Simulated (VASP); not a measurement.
# Cu2As (P4/nmm) in VASP: notebook

Runs on Cu2As. Level: PBEsol. Tasks: single point, relaxation of cell and atoms.

All numbers are computed with VASP 6.6.1; they aren't measurements. Logs are shortened: lines on timing, memory, paths and dates and some standing lists are left out, and cuts for length are marked.

### 1 The cell of the first run

It takes space group P4/nmm (No. 129, tetragonal). Conventional cell: a = 3.747 Å, b = 3.747 Å, c = 5.847 Å, α = 90.00°, β = 90.00°, γ = 90.00°. Cu (site symmetry -4m2) has 4 As at 2.53 Å and 8 Cu at 2.56 to 2.65 Å within 3.3 Å. Cu (site symmetry 4mm) has 5 As at 2.41 to 2.65 Å and 4 Cu at 2.56 Å within 3.2 Å. Within 3.2 Å of As (site symmetry 4mm) lie 9 Cu at 2.41 to 2.65 Å.

### 2 Single point, PBEsol

Contents of INCAR:

```
PREC = Accurate ; ENCUT = 520
EDIFF = 1E-7 ; ISMEAR = 0
SIGMA = 0.1 ; LREAL = F
LASPH = T ; NELM = 100
ALGO = Normal ; ISIF = 2
LWAVE = F ; LCHARG = F
GGA = PS ; NBANDS = 36
```

Contents of KPOINTS:

```
regular mesh
0
Gamma
  10 10 6
```

Contents of POSCAR:

```
Cu2As
1.0
    3.7466572529      0.0000000000      0.0000000000
    0.0000000000      3.7466572529      0.0000000000
    0.0000000000      0.0000000000      5.8467863682
Cu As
4 2
Direct
    0.0000000000      0.0000000000      0.0000000000
    0.5000000000      0.5000000000      0.0000000000
    0.0000000000      0.5000000000      0.2979466124
    0.5000000000      0.0000000000      0.7020533876
    0.0000000000      0.5000000000      0.7094070155
    0.5000000000      0.0000000000      0.2905929845
```

Potentials or basis: VASP PAW PBE potentials, release 64 (Cu, As).

The run is started by

```bash
$ cat potpaw_PBE.64/Cu/POTCAR potpaw_PBE.64/As/POTCAR > POTCAR
$ mpirun -np 1 vasp_std > vasp.out
```

OUTCAR:

```text
PREC = Accurate
   ENCUT = 520
   EDIFF = 1E-7
   ISMEAR = 0
   LREAL = F
   LASPH = T
   NELM = 100
   ISIF = 2
   GGA = PS

 ion  position               nearest neighbor table
   1  0.000  0.000  0.000-   5 2.53   6 2.53   5 2.53   6 2.53   3 2.56   3 2.56   4 2.56   4 2.56
                             2 2.65   2 2.65   2 2.65   2 2.65
   2  0.500  0.500  0.000-   5 2.53   6 2.53   6 2.53   5 2.53   4 2.56   3 2.56   3 2.56   4 2.56
                             1 2.65   1 2.65   1 2.65   1 2.65
   3  0.000  0.500  0.298-   5 2.41   2 2.56   1 2.56   1 2.56   2 2.56   6 2.65   6 2.65   6 2.65
                             6 2.65
   4  0.500  0.000  0.702-   6 2.41   2 2.56   1 2.56   2 2.56   1 2.56   5 2.65   5 2.65   5 2.65
                             5 2.65
   5  0.000  0.500  0.709-   3 2.41   2 2.53   1 2.53   1 2.53   2 2.53   4 2.65   4 2.65   4 2.65
                             4 2.65
   6  0.500  0.000  0.291-   4 2.41   2 2.53   1 2.53   2 2.53   1 2.53   3 2.65   3 2.65   3 2.65
                             3 2.65

  LATTYP: Found a simple tetragonal cell.
 ALAT       =     3.7466572529
 C/A-ratio  =     1.5605340904

  Lattice vectors:

 A1 = (   3.7466572529,   0.0000000000,   0.0000000000)
 A2 = (   0.0000000000,   3.7466572529,   0.0000000000)
 A3 = (   0.0000000000,   0.0000000000,   5.8467863682)

Analysis of symmetry for initial positions (statically):
=====================================================================
 Subroutine PRICEL returns:
 Original cell was already a primitive cell.

 Routine SETGRP: Setting up the symmetry group for a
 simple tetragonal supercell.

 Subroutine GETGRP returns: Found 16 space group operations
 (whereof  8 operations were pure point group operations)
 out of a pool of 16 trial point group operations.

The static configuration has the point symmetry D_2d.
 The point group associated with its full space group is D_4h.

Analysis of symmetry for dynamics (positions and initial velocities):
=====================================================================
 Subroutine PRICEL returns:
 Original cell was already a primitive cell.

 Routine SETGRP: Setting up the symmetry group for a
 simple tetragonal supercell.

 Subroutine GETGRP returns: Found 16 space group operations
 (whereof  8 operations were pure point group operations)
 out of a pool of 16 trial point group operations.

The dynamic configuration has the point symmetry D_2d.
 The point group associated with its full space group is D_4h.

 Subroutine INISYM returns: Found 16 space group operations
 (whereof  8 operations are pure point group operations),
 and found     1 'primitive' translations

----------------------------------------------------------------------------------------

                                     Primitive cell

  volume of cell :      82.0739

  direct lattice vectors                    reciprocal lattice vectors
     3.746657253  0.000000000  0.000000000     0.266904585  0.000000000  0.000000000
     0.000000000  3.746657253  0.000000000     0.000000000  0.266904585  0.000000000
     0.000000000  0.000000000  5.846786368     0.000000000  0.000000000  0.171034127

  length of vectors
     3.746657253  3.746657253  5.846786368     0.266904585  0.266904585  0.171034127

  position of ions in fractional coordinates (direct lattice)
     0.000000000  0.000000000  0.000000000
     0.500000000  0.500000000  0.000000000
     0.000000000  0.500000000  0.297946612
     0.500000000  0.000000000  0.702053388
     0.000000000  0.500000000  0.709407015
     0.500000000  0.000000000  0.290592985

  ion indices of the primitive-cell ions
   primitive index   ion index
                 1           1
                 2           2
                 3           3
                 4           4
                 5           5
                 6           6

----------------------------------------------------------------------------------------

 KPOINTS: regular mesh

Automatic generation of k-mesh.
 Grid dimensions read from file:
 generate k-points for:   10   10    6

 Generating k-lattice:

  Cartesian coordinates                     Fractional coordinates (reciprocal lattice)
     0.026690459  0.000000000  0.000000000     0.100000000  0.000000000  0.000000000
     0.000000000  0.026690459  0.000000000     0.000000000  0.100000000  0.000000000
     0.000000000  0.000000000  0.028505688     0.000000000  0.000000000  0.166666667

  Length of vectors
     0.026690459  0.026690459  0.028505688

  Shift w.r.t. Gamma in fractional coordinates (k-lattice)
     0.000000000  0.000000000  0.000000000

 Subroutine IBZKPT returns following result:
 ===========================================

 Found     84 irreducible k-points:

 Following reciprocal coordinates:
            Coordinates               Weight
  0.000000  0.000000  0.000000      1.000000
  0.100000  0.000000  0.000000      4.000000
  0.200000  0.000000  0.000000      4.000000
  0.300000  0.000000  0.000000      4.000000
  0.400000  0.000000  0.000000      4.000000
  0.500000  0.000000  0.000000      2.000000
[... 16 lines left out ...]
  0.100000  0.000000  0.166667      8.000000
  0.200000  0.000000  0.166667      8.000000
 [... further k-points ...]
   k-points           NKPTS =     84   k-points in BZ     NKDIM =     84   number of bands    NBANDS=     36
   number of dos      NEDOS =    301   number of ions     NIONS =      6
   total plane-waves  NPLWV =  37632
   dimension x,y,z NGX =    28 NGY =   28 NGZ =   48
   dimension x,y,z NGXF=    56 NGYF=   56 NGZF=   96
   ions per type =               4   2
   NGX,Y,Z   is equivalent  to a cutoff of  12.42, 12.42, 13.65 a.u.
   NGXF,Y,Z  is equivalent  to a cutoff of  24.85, 24.85, 27.30 a.u.
 SYSTEM =  unknown system
   PREC   = accura    normal or accurate (medium, high low for compatibility)
   ISTART =      0    job   : 0-new  1-cont  2-samecut
   ICHARG =      2    charge: 1-file 2-atom 10-const
   ISPIN  =      1    spin polarized calculation?
   LNONCOLLINEAR =      F non collinear calculations
   LSORBIT =      F    spin-orbit coupling
   LASPH  =      T    aspherical Exc in radial PAW
   ENCUT  =  520.0 eV  38.22 Ry    6.18 a.u.   6.97  6.97 10.87*2*pi/ulx,y,z
   NELM   =    100;   NELMIN=  2; NELMDL= -5     # of ELM steps
   EDIFF  = 0.1E-06   stopping-criterion for ELM
   LREAL  =      F    real-space projection
   EDIFFG = 0.1E-05   stopping-criterion for IOM
   NSW    =      0    number of steps for IOM
   IBRION =     -1    ionic relax: 0-MD 1-quasi-New 2-CG
   NFREE  =      0    steps in history (QN), initial steepest desc. (CG)
   ISIF   =      2    stress and relaxation
   ISYM   =      2    0-nonsym 1-usesym 2-fastsym
   POTIM  = 0.5000    time-step for ionic-motion
   TEBEG  =    0.0;   TEEND  =   0.0 temperature during run
   PSTRESS=    0.0 pullay stress
   NELECT =      54.0000    total number of electrons
   NUPDOWN=      -1.0000    fix difference up-down
   EMIN   =  10.00;   EMAX   =-10.00  energy-range for DOS
   EFERMI =   0.00;   METHOD = LEGACY
   ISMEAR =     0;   SIGMA  =   0.10  broadening in eV -4-tet -1-fermi 0-gaus
   EFERMI_NEDOS =   21; number of points for ismear=-14 and -15
   IALGO  =     38    algorithm
   IMIX   =      4    mixing-type and parameters
     AMIX     =   0.40;   BMIX     =  1.00
     AMIX_MAG =   1.60;   BMIX_MAG =  1.00
  volume/ion in A,a.u.               =      13.68        92.31
  Fermi-wavevector in a.u.,A,eV,Ry     =   1.423872  2.690728 27.584618  2.027412
  Thomas-Fermi vector in A             =   2.544424
   LORBIT       =      0    0 simple, 1 ext, 2 COOP (PROOUT), +10 PAW based schemes
   GGA     = PS    functional components
   LHFCALC =     F    Hartree Fock is set to
   AEXX    =    0.0000 exact exchange contribution
   IVDW    =     0    specifies the selected vdW correction
   LEPSILON=     F    determine dielectric tensor
   LRPA    =     F    only Hartree local field effects (RPA)
 non-spin polarized calculation
 Gauss-broadening in eV      SIGMA  =   0.10
  energy-cutoff  :      520.00
  volume of cell :       82.07
 maximum number of plane-waves:      2240
 NGX is ok and might be reduce to    28
   NGX = 13   NGY = 13   NGZ = 21

 number of electron      54.0000046 magnetization

 Free energy of the ion-electron system (eV)
  ---------------------------------------------------
  ext. energy  EPLUGINS =         0.00000000
  ---------------------------------------------------
  free energy    TOTEN  =       -27.46732459 eV

  energy without entropy =      -27.45987076  energy(sigma->0) =      -27.46359768

 E-fermi :   7.5516     XC(G=0): -12.1272

 val. band max:        7.5390362920   @ k =   0.3000   0.0000   0.3333
 cond. band min:       7.5822959608   @ k =   0.5000   0.2000   0.5000
 fundamental gap:      0.0432596687
 Fermi energy:         7.5515502745

 k-point     1 :       0.0000    0.0000    0.0000
  band No.  band energies     occupation
      1      -6.0522      2.00000
      2      -4.0019      2.00000
      3       0.3627      2.00000
      4       2.4987      2.00000
      5       2.7131      2.00000
      6       2.7131      2.00000
[... 28 lines left out ...]
     35      14.8432      0.00000
     36      16.3481      0.00000

 k-point     2 :       0.1000    0.0000    0.0000
  band No.  band energies     occupation
      1      -5.9649      2.00000
      2      -3.9665      2.00000
      3       0.4537      2.00000
      4       2.4958      2.00000
      5       2.6262      2.00000
      6       2.7126      2.00000
[... 28 lines left out ...]
     35      15.1816      0.00000
     36      16.2678      0.00000
[... 817 lines left out ...]
     35      14.0816      0.00000
     36      16.5170      0.00000

 k-point    24 :       0.2000    0.0000    0.1667
  band No.  band energies     occupation
      1      -5.6168      2.00000
      2      -4.0489      2.00000
      3       0.7344      2.00000
      4       2.1993      2.00000
      5       2.2587      2.00000
      6       2.7194      2.00000
[... 28 lines left out ...]
     35      14.9703      0.00000
     36      15.3237      0.00000

 [... further k-points ...]

------------------------ aborting loop because EDIFF is reached ----------------------------------------

  FORCE on cell =-STRESS in cart. coord.  units (eV):
  Direction    XX          YY          ZZ          XY          YZ          ZX
  --------------------------------------------------------------------------------------
  -------------------------------------------------------------------------------------
  Total        0.2250394      0.2250394      0.3350849      0.0000000      0.0000000      0.0000000
  in kB        4.3930285      4.3930285      6.5412423      0.0000000      0.0000000      0.0000000
  external PRESSURE =       5.1090998 kB  Pullay stress =       0.0000000 kB

 VOLUME and BASIS-vectors are now :
 -----------------------------------------------------------------------------
  energy-cutoff  :      520.00
  volume of cell :       82.07
      direct lattice vectors                 reciprocal lattice vectors
     3.746657253  0.000000000  0.000000000     0.266904585  0.000000000  0.000000000
     0.000000000  3.746657253  0.000000000     0.000000000  0.266904585  0.000000000
     0.000000000  0.000000000  5.846786368     0.000000000  0.000000000  0.171034127

 POSITION                                       TOTAL-FORCE (eV/Angst)
 -----------------------------------------------------------------------------------
      0.00000      0.00000      0.00000        -0.000000      0.000000      0.000000
      1.87333      1.87333      0.00000         0.000000     -0.000000      0.000000
      0.00000      1.87333      1.74203         0.000000     -0.000000      0.012570
      1.87333      0.00000      4.10476        -0.000000     -0.000000     -0.012570
      0.00000      1.87333      4.14775        -0.000000      0.000000     -0.007180
      1.87333      0.00000      1.69904        -0.000000     -0.000000      0.007180
 -----------------------------------------------------------------------------------
    total drift:                                0.000000      0.000000      0.000000

  FREE ENERGIE OF THE ION-ELECTRON SYSTEM (eV)
  ---------------------------------------------------
  free  energy   TOTEN  =       -27.4673245900 eV

  energy  without entropy=      -27.4598707639  energy(sigma->0) =      -27.46359768
```

Wall time 2.7 min (1 thread of Intel Xeon 6975P-C (Granite Rapids), shared host); peak memory 0.32 GiB.

What came out:

```
Free energy            : -27.4673 eV
Pressure               : 0.5 GPa
Largest force          : 0.013 eV/Å
Band gap on the k mesh : zero (bands 27 and 28 overlap by 3.49 eV)
```

Forces in eV/Å, atoms in the order of the input:
```
Cu   0.000  0.000  0.000
Cu   0.000  0.000  0.000
Cu   0.000  0.000  0.013
Cu   0.000  0.000 -0.013
As   0.000  0.000 -0.007
As   0.000  0.000  0.007
```

Stress tensor (GPa, compression positive):
```
0.44 0.00 0.00
0.00 0.44 0.00
0.00 0.00 0.65
```

Caveat: the PAW data sets were made with another functional, which shifts forces and pressure a little.

### 3 Single point, PBEsol

INCAR is that of step 2.

KPOINTS is that of step 2.

POSCAR is that of step 2.

Potentials or basis: VASP PAW PBE potentials, release 64 (Cu, As).

The run is started by

```bash
$ cat potpaw_PBE.64/Cu/POTCAR potpaw_PBE.64/As/POTCAR > POTCAR
$ mpirun -np 1 vasp_std > vasp.out
```

Wall time 2.8 min (1 thread of Intel Xeon 6975P-C (Granite Rapids), shared host); peak memory 0.32 GiB.

It converged, with:

* Free energy: -27.4673 eV
* Pressure: 0.5 GPa
* Largest force: 0.013 eV/Å
* Band gap on the k mesh: zero (bands 27 and 28 overlap by 3.49 eV)

Forces on the atoms (eV/Å):
```
Cu   0.000  0.000  0.000
Cu   0.000  0.000  0.000
Cu   0.000  0.000  0.013
Cu   0.000  0.000 -0.013
As   0.000  0.000 -0.007
As   0.000  0.000  0.007
```

Stress tensor (GPa, compression positive):
```
0.44 0.00 0.00
0.00 0.44 0.00
0.00 0.00 0.65
```

Levels at points of the mesh, in eV from the Fermi level:
| k point | band 25 | band 26 | band 27 | band 28 | band 29 | band 30 |
| --- | --- | --- | --- | --- | --- | --- |
| (0.00, 0.00, 0.00) | -2.27 | -0.80 | 0.91 | 0.97 | 0.97 | 2.67 |
| (0.50, 0.00, 0.00) | -1.62 | -1.62 | 1.05 | 1.05 | 3.40 | 3.40 |
| (0.50, 0.50, 0.00) | -2.08 | -2.08 | -2.02 | -2.02 | 0.12 | 0.12 |
| (0.00, 0.00, 0.50) | -0.92 | -0.92 | -0.21 | -0.21 | 2.10 | 2.54 |
| (0.50, 0.00, 0.50) | 0.53 | 0.53 | 1.47 | 1.47 | 1.48 | 1.48 |
| (0.50, 0.50, 0.50) | -2.36 | -2.36 | -1.68 | -1.68 | 3.24 | 3.24 |

Caveat: the PAW data sets were made with another functional, which shifts forces and pressure a little.

(Continued in part 2 of 2.)

The gap in the log of VASP goes by the Fermi energy; the results here count the filled bands.